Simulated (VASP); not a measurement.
# A VASP study of Sc3CoC4 (r2SCAN): structure first, properties next, part 2 of 4

What structure and properties does r2SCAN give Sc3CoC4, and how near are they to the measured ones? The start is a cell from a database of measured crystal structures.

VASP 6.6.1, plane waves and PAW; the level of theory is named at each step.

So far, moment of the cell, from the last line of the log (μB): step 2 (full relaxation (r2SCAN)) 0.0998. The relaxed cell has a, b, c = 3.438, 4.325, 11.943 Å (conventional setting).

## (3) Single point with fields (r2SCAN)

Level of this step: r2SCAN, spin-polarised from a ferromagnetic start (one magnetic atom a cell); plane waves and PAW (Sc_sv, Co, C) (VASP).

A single point on the relaxed cell gives a clean self-consistent state, with density, ELF and potential written out.

INCAR reads:

```
SYSTEM = Sc3CoC4
PREC = Accurate
ENCUT = 520
EDIFF = 1E-06
NELM = 100
ISMEAR = 0
SIGMA = 0.05
LREAL = .FALSE.
ALGO = Normal
METAGGA = R2SCAN
LASPH = .TRUE.
NBANDS = 43
ISPIN = 2
MAGMOM = 0 0 0 2 0 0 0 0
LMAXMIX = 4
LORBIT = 11
LWAVE = .FALSE.
LCHARG = .TRUE.
ISIF = 2
LELF = .TRUE.
LVHAR = .TRUE.
```

POSCAR reads:

```
Sc3CoC4
1.0
   -3.4378842987      0.0000000000      0.0000000000
    0.0000000000      4.3248151082      0.0000000000
    1.7189421493     -2.1624075541     -5.9715049051
Sc Co C
3 1 4
Direct
    0.0000000000      0.5000000000      0.0000000000
    0.1880829397      0.1880829397      0.3761658795
    0.8119170603      0.8119170603      0.6238341205
    0.5000000000      0.0000000000      0.0000000000
    0.3765348697      0.2087679049      0.7530697394
    0.3765348697      0.5443018345      0.7530697394
    0.6234651303      0.7912320951      0.2469302606
    0.6234651303      0.4556981655      0.2469302606
```

KPOINTS reads:

```
Automatic mesh
0
Gamma
8 8 8
0 0 0
```

Potentials, in the order of the species: Sc_sv, Co and C (PBE family, release 64).

On the command line:

```sh
mpirun -np 4 vasp_std
```

Log:

```text
[banner, memory and clock lines left out]
running    4 mpi-ranks, on    1 nodes
 distrk:  each k-point on    4 cores,    1 groups
 distr:  one band on    1 cores,    4 groups

 POSCAR found type information on POSCAR ScCoC
 POSCAR found :  3 types and       8 ions
 [... a notice as in an earlier step ...]

 LDA part: xc-table for (None), standard interpolation
|                                                                             |
|           W    W    AA    RRRRR   N    N  II  N    N   GGGG   !!!           |
|           W    W   A  A   R    R  NN   N  II  NN   N  G    G  !!!           |
|           W    W  A    A  R    R  N N  N  II  N N  N  G       !!!           |
|           W WW W  AAAAAA  RRRRR   N  N N  II  N  N N  G  GGG   !            |
|           WW  WW  A    A  R   R   N   NN  II  N   NN  G    G                |
|           W    W  A    A  R    R  N    N  II  N    N   GGGG   !!!           |
|                                                                             |
|     The number of bands has been changed from the values supplied in        |
|     The orbitals not found in the WAVECAR file will be initialized with     |
|     random numbers, which is usually adequate. For correlated               |
|     calculations, however, you should redo the groundstate calculation.     |
|     I found NBANDS = 43. Now, NBANDS = 44.                                  |
|                                                                             |

 POSCAR, INCAR and KPOINTS ok, starting setup
 FFT: planning ... GRIDC
 FFT: planning ... GRID_SOFT
 FFT: planning ... GRID
 WAVECAR not read
 entering main loop
       N       E                     dE             d eps       ncg     rms          rms(c)
DAV:   1     0.830026193506E+03    0.83003E+03   -0.26230E+04 16768   0.153E+03
DAV:   2    -0.117262872412E+02   -0.84175E+03   -0.81691E+03 17624   0.571E+02
DAV:   3    -0.110575116314E+03   -0.98849E+02   -0.93724E+02 26056   0.208E+02
DAV:   4    -0.118573482954E+03   -0.79984E+01   -0.78092E+01 27652   0.571E+01
DAV:   5    -0.118849470778E+03   -0.27599E+00   -0.27481E+00 27552   0.127E+01    0.361E+01
DAV:   6    -0.124328012524E+03   -0.54785E+01   -0.40689E+02 22464   0.143E+02    0.769E+01
DAV:   7    -0.972045978775E+02    0.27123E+02   -0.53946E+01 25864   0.764E+01    0.217E+01
DAV:   8    -0.920254433061E+02    0.51792E+01   -0.26182E+01 23280   0.694E+01    0.154E+01
DAV:   9    -0.914539981869E+02    0.57145E+00   -0.15229E+01 25808   0.268E+01    0.670E+00
DAV:  10    -0.914051782100E+02    0.48820E-01   -0.12334E+00 27992   0.706E+00    0.412E+00
DAV:  11    -0.913721485658E+02    0.33030E-01   -0.12599E-01 29352   0.291E+00    0.238E+00
DAV:  12    -0.913627511958E+02    0.93974E-02   -0.31061E-02 28440   0.118E+00    0.154E+00
DAV:  13    -0.913617598870E+02    0.99131E-03   -0.68155E-03 26344   0.596E-01    0.104E+00
DAV:  14    -0.913591554568E+02    0.26044E-02   -0.58824E-03 24080   0.629E-01    0.537E-01
DAV:  15    -0.913588395600E+02    0.31590E-03   -0.43609E-03 28376   0.409E-01    0.196E-01
DAV:  16    -0.913591585832E+02   -0.31902E-03   -0.20065E-03 25488   0.281E-01    0.620E-02
DAV:  17    -0.913594067556E+02   -0.24817E-03   -0.12638E-03 26624   0.244E-01    0.123E-01
DAV:  18    -0.913594449127E+02   -0.38157E-04   -0.39596E-04 26268   0.115E-01    0.933E-02
DAV:  19    -0.913594632165E+02   -0.18304E-04   -0.52080E-04 25832   0.158E-01    0.686E-02
DAV:  20    -0.913594615370E+02    0.16795E-05   -0.66882E-05 23212   0.450E-02    0.480E-02
DAV:  21    -0.913594626110E+02   -0.10740E-05   -0.59118E-05 23972   0.569E-02    0.363E-02
DAV:  22    -0.913594607250E+02    0.18860E-05   -0.30029E-05 23288   0.351E-02    0.138E-02
DAV:  23    -0.913594611597E+02   -0.43468E-06   -0.56590E-06 17020   0.132E-02
   1 F= -.91359461E+02 E0= -.91357469E+02  d E =-.398398E-02  mag=     0.1026
```

Run time: 7.9 min. Hardware: 4 MPI ranks of Intel Xeon 6975P-C (Granite Rapids), shared host; peak memory 1.3 GiB; 32 min of CPU time.

Parts of OUTCAR (step 3):

```text
  LATTYP: Found a body centered orthorhombic cell.
 ALAT       =     3.4378842987
 B/A-ratio  =     1.2579873935
 C/A-ratio  =     3.4739417539

The static configuration has the point symmetry D_2h.

 Found     95 irreducible k-points:

   k-points           NKPTS =     95   k-points in BZ     NKDIM =     95   number of bands    NBANDS=     44

   ENCUT  =  520.0 eV  38.22 Ry    6.18 a.u.   6.39  8.04 12.23*2*pi/ulx,y,z

   NELECT =      58.0000    total number of electrons

 E-fermi :   6.9291

 spin component 1
 k-point     1 :       0.0000    0.0000    0.0000
  band No.  band energies     occupation
    ...
     23       3.8909      1.00000
     24       4.2793      1.00000
     25       5.0518      1.00000
     26       5.4622      1.00000
     27       5.7415      1.00000
     28       7.0610      0.00010
     29       7.5782      0.00000
     30       7.6943      0.00000
     31       7.7003      0.00000
     32       7.8974      0.00000
    ...

 k-point     2 :       0.1250    0.0000    0.0000
  band No.  band energies     occupation
    ...
     24       4.3128      1.00000
     25       4.9503      1.00000
     26       5.5234      1.00000
     27       5.6427      1.00000
     28       6.7837      0.99998
     29       7.0152      0.00745
     30       7.5507      0.00000
     31       7.8394      0.00000
     32       8.2972      0.00000
     33       8.7393      0.00000
    ...

 k-point     3 :       0.2500    0.0000    0.0000
  band No.  band energies     occupation
    ...
     25       4.7991      1.00000
     26       5.4247      1.00000
     27       5.6544      1.00000
     28       6.0876      1.00000
     29       6.4886      1.00000
     30       7.6716      0.00000
     31       7.8499      0.00000
     32       8.2536      0.00000
     33       9.6090      0.00000
     34       9.6288      0.00000
    ...

 k-point     4 :       0.3750    0.0000    0.0000
  band No.  band energies     occupation
    ...
     25       5.1471      1.00000
     26       5.2767      1.00000
     27       5.5039      1.00000
     28       5.7847      1.00000
     29       6.0391      1.00000
     30       6.9558      0.22586
     31       7.8431      0.00000
     32       8.7781      0.00000
     33       9.4250      0.00000
     34       9.9741      0.00000
    ...

  Total       -0.0264049     -0.0384355     -0.0145971      0.0000000      0.0000000     -0.0000000
  in kB       -0.4764890     -0.6935864     -0.2634122      0.0000000      0.0000000     -0.0000000
  external PRESSURE =      -0.4778292 kB  Pullay stress =       0.0000000 kB

 POSITION                                       TOTAL-FORCE (eV/Angst)
 -----------------------------------------------------------------------------------
      0.00000      2.16241      0.00000        -0.000000      0.000000     -0.000000
      0.00000     -0.00000     -2.24628        -0.000000      0.000000     -0.006649
     -1.71894      2.16241     -3.72523         0.000000      0.000000      0.006649
     -1.71894      0.00000      0.00000         0.000000      0.000000     -0.000000
     -0.00000     -0.72556     -4.49696        -0.000000      0.006569     -0.003617
     -0.00000      0.72556     -4.49696        -0.000000     -0.006569     -0.003617
     -1.71894      2.88797     -1.47455         0.000000     -0.006569      0.003617
     -1.71894      1.43685     -1.47455         0.000000      0.006569      0.003617
 -----------------------------------------------------------------------------------
    total drift:                               -0.000000      0.000000      0.000000

  FREE ENERGIE OF THE ION-ELECTRON SYSTEM (eV)
  ---------------------------------------------------
  free  energy   TOTEN  =       -91.3594611597 eV

  energy  without entropy=      -91.3554771778  energy(sigma->0) =      -91.35746917

 total charge
# of ion       s       p       d       tot
------------------------------------------
    1        2.190   6.234   1.214   9.638
    2        2.200   6.221   1.144   9.564
    3        2.200   6.221   1.144   9.564
    4        0.484   0.656   7.354   8.495
    5        0.879   1.564   0.000   2.444
    6        0.879   1.564   0.000   2.444
    7        0.879   1.564   0.000   2.444
    8        0.879   1.564   0.000   2.444
--------------------------------------------------
tot         10.592  25.589  10.855  47.036

 magnetization (x)
# of ion       s       p       d       tot
------------------------------------------
    1        0.000   0.000   0.004   0.005
    2        0.000   0.000   0.003   0.003
    3        0.000   0.000   0.003   0.003
    4        0.001   0.004   0.082   0.087
    5       -0.000  -0.000   0.000  -0.000
    6       -0.000  -0.000   0.000  -0.000
    7       -0.000  -0.000   0.000  -0.000
    8       -0.000  -0.000   0.000  -0.000
--------------------------------------------------
tot          0.002   0.005   0.092   0.098

[... 3 parts as in an earlier step ...]

[... 11 further parts left out ...]
```

With spin, VASP writes an ELF for each channel.

This step gave:

* electronic steps: 23
* bands: 44
* free energy (TOTEN): -91.3595 eV
* energy at zero smearing: -91.3575 eV
* pressure: -0.04778 GPa
* moment of the cell, from the last line of the log: 0.1026 μB

Valence electrons inside each PAW sphere by angular momentum. Sphere charges, by row:

```csv
atom,s (e),p (e),d (e),tot (e)
Sc1,2.19,6.234,1.214,9.638
Sc2,2.2,6.221,1.144,9.564
Sc3,2.2,6.221,1.144,9.564
Co4,0.484,0.656,7.354,8.495
C5,0.879,1.564,0,2.444
C6,0.879,1.564,0,2.444
C7,0.879,1.564,0,2.444
C8,0.879,1.564,0,2.444
```

Spin density in the bc plane of the conventional cell at fractional x = 0.000, with atoms of Sc and Co and C within 0.2 Å of it.

Ten even steps from '0' (0.00 e/Å³) to '9' (0.10 e/Å³), each cell a mean:
```
00000000000000
00000000000000
00000000000000
00000000000000
00000000000000
00000000000000
00000000000000
00000000000000
00000000000000
00000000000000
00000022100000
00000279510000
00000267410000
00000001000000
00000000000000
00000000000000
00000000000000
00000000000000
00000000000000
00000000000000
00000000000000
00000000000000
00000000000000
00000000000000
```
Columns run along b (4.3 Å), rows up along c (11.9 Å), edges of the conventional cell, whose origin can differ from the input's. Atoms in or near the plane, at fractional coordinates: Sc at (0.50, 0.00), Sc at (0.00, 0.81), Sc at (0.00, 0.19), Co at (0.50, 0.50), C at (0.83, 0.62), C at (0.17, 0.62), C at (0.17, 0.38), C at (0.83, 0.38).

Valence density in the bc plane of the conventional cell at fractional x = 0.000, with atoms of Sc and Co and C within 0.2 Å of it. It is the smooth field of the valence electrons, not physical close to the nuclei.

Values in units of 1e0 e/Å³, 24 rows by 14 columns, each cell a mean:
```
0.1 0.1 0.1 0.2 0.6 2.5 5.6 6.6 4.2 1.4 0.3 0.1 0.1 0.1
0.1 0.1 0.1 0.1 0.2 0.4 0.9 1.1 0.7 0.3 0.2 0.1 0.1 0.1
0.7 0.5 0.2 0.1 0.1 0.1 0.1 0.1 0.1 0.1 0.1 0.2 0.3 0.6
5.5 3.5 1.1 0.3 0.1 0.1 0.1 0.1 0.1 0.1 0.1 0.5 2.1 4.6
9.0 5.7 1.9 0.3 0.1 0.1 0.1 0.1 0.1 0.1 0.2 0.8 3.4 7.6
3.4 2.2 0.8 0.2 0.1 0.1 0.1 0.1 0.1 0.1 0.1 0.4 1.3 2.9
0.4 0.4 0.4 0.3 0.2 0.2 0.1 0.1 0.1 0.2 0.3 0.3 0.4 0.4
0.7 0.8 1.0 0.9 0.6 0.3 0.2 0.1 0.2 0.4 0.7 1.0 0.9 0.7
1.6 1.7 1.5 1.6 1.1 0.5 0.2 0.2 0.3 0.7 1.4 1.6 1.6 1.6
1.4 1.5 1.5 1.5 1.1 0.5 0.3 0.3 0.4 0.7 1.3 1.5 1.5 1.5
0.5 0.6 0.7 0.7 0.6 0.8 1.7 2.1 1.2 0.6 0.7 0.7 0.6 0.5
0.2 0.2 0.2 0.3 0.8 2.7 6.3 7.7 4.6 1.6 0.5 0.3 0.2 0.2
0.2 0.2 0.3 0.4 0.6 2.0 4.8 6.0 3.4 1.2 0.5 0.4 0.3 0.2
0.7 0.9 1.0 1.0 0.7 0.6 0.8 1.0 0.7 0.6 0.9 1.0 1.0 0.8
1.7 1.7 1.5 1.6 1.2 0.6 0.3 0.2 0.4 0.8 1.5 1.6 1.6 1.7
1.3 1.4 1.5 1.5 1.0 0.4 0.2 0.2 0.3 0.6 1.3 1.6 1.5 1.4
0.5 0.6 0.7 0.6 0.4 0.2 0.1 0.1 0.2 0.3 0.5 0.7 0.6 0.5
0.8 0.6 0.3 0.2 0.2 0.1 0.1 0.1 0.1 0.1 0.2 0.3 0.4 0.7
5.6 3.6 1.2 0.3 0.1 0.1 0.1 0.1 0.1 0.1 0.1 0.5 2.1 4.8
9.0 5.7 1.9 0.3 0.1 0.1 0.1 0.1 0.1 0.1 0.2 0.8 3.4 7.6
3.3 2.1 0.7 0.2 0.1 0.1 0.1 0.1 0.1 0.1 0.1 0.3 1.2 2.8
0.3 0.2 0.2 0.1 0.1 0.1 0.2 0.2 0.2 0.1 0.1 0.1 0.2 0.3
0.1 0.1 0.1 0.1 0.3 0.9 2.0 2.4 1.5 0.5 0.2 0.1 0.1 0.1
0.1 0.1 0.1 0.2 0.8 3.3 7.2 8.5 5.4 1.8 0.4 0.2 0.1 0.1
```
Columns run along b (4.3 Å), rows up along c (11.9 Å), edges of the conventional cell, whose origin can differ from the input's. Atoms in or near the plane, at fractional coordinates: Sc at (0.50, 0.00), Sc at (0.00, 0.81), Sc at (0.00, 0.19), Co at (0.50, 0.50), C at (0.83, 0.62), C at (0.17, 0.62), C at (0.17, 0.38), C at (0.83, 0.38).

ELF of up spins in the bc plane of the conventional cell at fractional x = 0.000, with atoms of Sc and Co and C within 0.2 Å of it. It is the smooth field of the valence electrons, not physical close to the nuclei.

Ten even steps from '0' (0.00) to '9' (0.87), each cell a mean:
```
43213799851134
22111244311122
32111000001113
88510000000278
99620000000489
76311211121257
22467521467632
67899721589986
95258731587337
96468622478548
66775211146776
12332000012321
23442100013442
77787421258877
95258732487338
86579731588657
46899721489975
33345421355323
88510111110368
99620000000489
76310000000257
11111000001111
33211467531123
44214899862134
```
Columns run along b (4.3 Å), rows up along c (11.9 Å), edges of the conventional cell, whose origin can differ from the input's. Atoms in or near the plane, at fractional coordinates: Sc at (0.50, 0.00), Sc at (0.00, 0.81), Sc at (0.00, 0.19), Co at (0.50, 0.50), C at (0.83, 0.62), C at (0.17, 0.62), C at (0.17, 0.38), C at (0.83, 0.38).

In this run the pressure is -0.05 GPa, small enough to go on.

[end of part 2 of 4]

[Lines on the potential files, build, host, timing and source positions are cut from VASP's logs without a mark.]

[Logs are printed without paths, hosts, clocks, repeated set-up lines and the standing remarks that a program may print on its own settings, such as how far it seeks lower states.]

[Hosts, paths, dates, database ids (printed as entryN), source tags and the programs' standing remarks are cut or masked in the printed files.]

[A measured line is paired with the nearest computed mode of its activity, which favours agreement.]

[In band tables of VASP the shares of atoms and orbitals are scaled to a sum of 1 inside the atoms' spheres.]
